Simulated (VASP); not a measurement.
# TaCuN2 (R-3m) in VASP: a series of runs, part 2 of 2

VASP 6.6.1. The steps go on from the part before.

## 4. Single point, PBEsol

This run uses another cell than the first one, of 11.78 Å³/atom.

Contents of INCAR:

```
SYSTEM = TaCuN2
PREC = Accurate ; ENCUT = 520
EDIFF = 1E-6 ; ISMEAR = 0
SIGMA = 0.02 ; LREAL = .FALSE.
LASPH = .TRUE. ; NELM = 80
ALGO = Normal ; ISIF = 2
LWAVE = .FALSE. ; LCHARG = .TRUE.
GGA = PS ; LELF = .TRUE.
LVHAR = .TRUE. ; NBANDS = 24
```

Contents of KPOINTS:

```
regular mesh
0
G
  12 12 12
  0 0 0
```

Contents of POSCAR:

```
TaCuN2
1.0
    1.5393404353      0.8887386147      5.7417787478
   -1.5393404353      0.8887386147      5.7417787478
    0.0000000000     -1.7774772294      5.7417787477
Ta Cu N
1 1 2
Direct
    0.5000000000      0.5000000000      0.5000000000
    0.0000000000      0.0000000000      0.0000000000
    0.1049836338      0.1049836338      0.1049836338
    0.8950163662      0.8950163662      0.8950163662
```

Potentials or basis: VASP PAW PBE potentials, release 64 (Ta_pv, Cu, N).

The run is started by

```console
$ cat potpaw_PBE.64/Ta_pv/POTCAR potpaw_PBE.64/Cu/POTCAR potpaw_PBE.64/N/POTCAR > POTCAR
$ mpirun -np 1 vasp_std > vasp.out
```

OUTCAR:

```text
SYSTEM = TaCuN2
   PREC = Accurate
   ENCUT = 520
   EDIFF = 1E-6
   ISMEAR = 0
   LREAL = .FALSE.
   LASPH = .TRUE.
   NELM = 80
   ISIF = 2
   GGA = PS

 ion  position               nearest neighbor table
   1  0.500  0.500  0.500-   3 2.07   3 2.07   4 2.07   4 2.07   3 2.07   4 2.07
   2  0.000  0.000  0.000-   3 1.81   4 1.81
   3  0.105  0.105  0.105-   2 1.81   1 2.07   1 2.07   1 2.07
   4  0.895  0.895  0.895-   2 1.81   1 2.07   1 2.07   1 2.07

  LATTYP: Found a trigonal (rhomboedric) cell.
[... 848 lines left out ...]
  Direction    XX          YY          ZZ          XY          YZ          ZX
  --------------------------------------------------------------------------------------
  -------------------------------------------------------------------------------------
  Total        2.5477001      2.5477001      2.7001730      0.0000000      0.0000000      0.0000000
  in kB       86.6068910     86.6068910     91.7900797      0.0000000      0.0000000      0.0000000
  external PRESSURE =      88.3346205 kB  Pullay stress =       0.0000000 kB

 VOLUME and BASIS-vectors are now :
 -----------------------------------------------------------------------------
  energy-cutoff  :      520.00
  volume of cell :       47.13
      direct lattice vectors                 reciprocal lattice vectors
     1.539340435  0.888738615  5.741778748     0.324814439  0.187531704  0.058054019
    -1.539340435  0.888738615  5.741778748    -0.324814439  0.187531704  0.058054019
     0.000000000 -1.777477229  5.741778748     0.000000000 -0.375063408  0.058054019

 POSITION                                       TOTAL-FORCE (eV/Angst)
 -----------------------------------------------------------------------------------
      0.00000      0.00000      8.61267        -0.000000      0.000000      0.000000
      0.00000      0.00000      0.00000         0.000000      0.000000     -0.000000
      0.00000      0.00000      1.80838         0.000000      0.000000     -0.024480
      0.00000      0.00000     15.41696         0.000000     -0.000000      0.024480
 -----------------------------------------------------------------------------------
    total drift:                               -0.000000      0.000000      0.000000

  FREE ENERGIE OF THE ION-ELECTRON SYSTEM (eV)
  ---------------------------------------------------
  free  energy   TOTEN  =       -36.4373941137 eV

  energy  without entropy=      -36.4373941137  energy(sigma->0) =      -36.43739411
```

OSZICAR:

```text
N       E                     dE             d eps       ncg     rms          rms(c)
DAV:   1     0.263410058238E+03    0.26341E+03   -0.16359E+04  9440   0.170E+03
DAV:   2    -0.215197856311E+02   -0.28493E+03   -0.26264E+03 10016   0.406E+02
DAV:   3    -0.440123835441E+02   -0.22493E+02   -0.21456E+02 12016   0.113E+02
DAV:   4    -0.447334325254E+02   -0.72105E+00   -0.71890E+00 10064   0.210E+01
DAV:   5    -0.447589329282E+02   -0.25500E-01   -0.25493E-01 12560   0.396E+00    0.350E+01
DAV:   6    -0.428936127143E+02    0.18653E+01   -0.71388E+01 13064   0.172E+02    0.185E+01
DAV:   7    -0.364199013630E+02    0.64737E+01   -0.22899E+01 11400   0.115E+02    0.956E+00
DAV:   8    -0.365339699522E+02   -0.11407E+00   -0.27764E+00 14744   0.289E+01    0.470E+00
DAV:   9    -0.364711941480E+02    0.62776E-01   -0.73132E-01 12784   0.258E+01    0.141E+00
DAV:  10    -0.364419409863E+02    0.29253E-01   -0.17983E-01 12200   0.159E+01    0.574E-01
DAV:  11    -0.364375236145E+02    0.44174E-02   -0.26033E-02 13104   0.532E+00    0.187E-01
DAV:  12    -0.364375329291E+02   -0.93146E-05   -0.44020E-03 13440   0.722E-01    0.103E-01
DAV:  13    -0.364374008244E+02    0.13210E-03   -0.56930E-04 14400   0.902E-01    0.420E-02
DAV:  14    -0.364373948031E+02    0.60213E-05   -0.18598E-04 12936   0.246E-01    0.127E-02
DAV:  15    -0.364373952518E+02   -0.44875E-06   -0.13219E-05 12936   0.325E-02    0.775E-03
DAV:  16    -0.364373941644E+02    0.10874E-05   -0.26821E-06  9640   0.629E-02    0.190E-03
DAV:  17    -0.364373941137E+02    0.50709E-07   -0.43867E-07  5024   0.595E-03
   1 F= -.36437394E+02 E0= -.36437394E+02  d E =-.141329E-12
```

stdout:

```text
POSCAR found type information on POSCAR TaCuN
 POSCAR found :  3 types and       4 ions
 scaLAPACK will be used
 -----------------------------------------------------------------------------
|                                                                             |
|                                                                             |
|     You enforced a specific xc type in the INCAR file but a different       |
|     I HOPE YOU KNOW WHAT YOU ARE DOING!                                     |
|                                                                             |
 -----------------------------------------------------------------------------

 LDA part: xc-table for (Slater+PW92), standard interpolation
 POSCAR, INCAR and KPOINTS ok, starting setup
 FFT: planning ... GRIDC
 FFT: planning ... GRID_SOFT
 FFT: planning ... GRID
 WAVECAR not read
 entering main loop
```

It took 16 min on 1 thread of Oxide Virtual Turin-like, shared host; peak memory 0.45 GiB.

What came out:

| Quantity | Value |
| --- | --- |
| Free energy | -36.4374 eV |
| Pressure | 8.8 GPa |
| Largest force | 0.024 eV/Å |
| Band gap on the k mesh | 0.29 eV (least direct gap 0.71 eV) |

Forces in eV/Å, atoms in the order of the input:
```
Ta   0.000  0.000  0.000
Cu   0.000  0.000  0.000
N    0.000  0.000 -0.024
N    0.000  0.000  0.024
```

Caveat: the cell stands under pressure; the PAW data sets were made with another functional, which shifts forces and pressure a little; spin-orbit coupling is left out, which moves the levels of the heavy elements.
